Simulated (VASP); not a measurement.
Set up this calculation in VASP 6.6.1, as the native input.

- Task: relaxation of cell and atoms
- Functional: RPBE
- Potentials or basis: VASP PAW PBE potentials, release 64 (Cs_sv, Mg)
- Cutoff: 600 eV
- k mesh: 5 × 5 × 3
- Occupations: fermi-dirac, width 0.05 eV
- Spin: no spin polarisation
- Further INCAR settings: ALGO = Normal; EDIFF = 1e-07; IBRION = 2; EDIFFG = -0.02; NSW = 60; ISIF = 3

The structure of CsMg3 lies in POSCAR:

```
CsMg3
1.0
    3.7526040000      0.0000000000      0.0000000000
    0.0000000000      4.9007570000      0.0000000000
    0.0000000000      0.0000000000      8.4345170000
Cs Mg
1 3
Direct
    0.5000000000      0.0000000000      0.1375930000
    0.5000000000      0.5000000000      0.7490380000
    0.0000000000      0.5000000000      0.4491800000
    0.0000000000      0.0000000000      0.6641890000
```

The cell comes from a database or a generator and needn't be the stable form of this composition.

The input as run:

INCAR

```
SYSTEM = CsMg3
PREC = Accurate
ENCUT = 600
EDIFF = 1E-7
ISMEAR = -1
SIGMA = 0.05
LREAL = .False.
LASPH = .True.
NELM = 60
ALGO = Normal
ISIF = 3
LWAVE = .False.
LCHARG = .False.
GGA = RP
IBRION = 2
NSW = 60
EDIFFG = -0.02
```

KPOINTS

```
Automatic mesh
0
Gamma
  5 5 3
  0 0 0
```

Potentials or basis: VASP PAW PBE potentials, release 64 (Cs_sv, Mg).

Command:

```sh
$ cat potpaw_PBE.64/Cs_sv/POTCAR potpaw_PBE.64/Mg/POTCAR > POTCAR
$ mpirun -np 1 vasp_std > vasp.out
```

Results of the run:

```json
{
 "Relaxed volume": "40.59 Å³/atom",
 "Relaxed cell": "a = 3.709 Å, b = 5.119 Å, c = 8.550 Å, α = 90.00°, β = 90.00°, γ = 90.00°",
 "Space group after relaxing (to 0.05 Å)": "Pmm2 (No. 25)",
 "Energy gained by relaxing": "9.9 meV/atom",
 "Ionic steps": "9",
 "Pressure after relaxing": "0.0 GPa",
 "Largest force after relaxing": "0.005 eV/Å",
 "Band gap on the k mesh": "none (metal or under the smearing width)"
}
```

Caveat: the PAW data sets were made with another functional, which shifts forces and pressure a little.

Run time: 110 s on 1 thread of Intel(R) Xeon(R) 6975P-C (Granite Rapids), with other jobs on the host, peak memory 0.31 GiB.
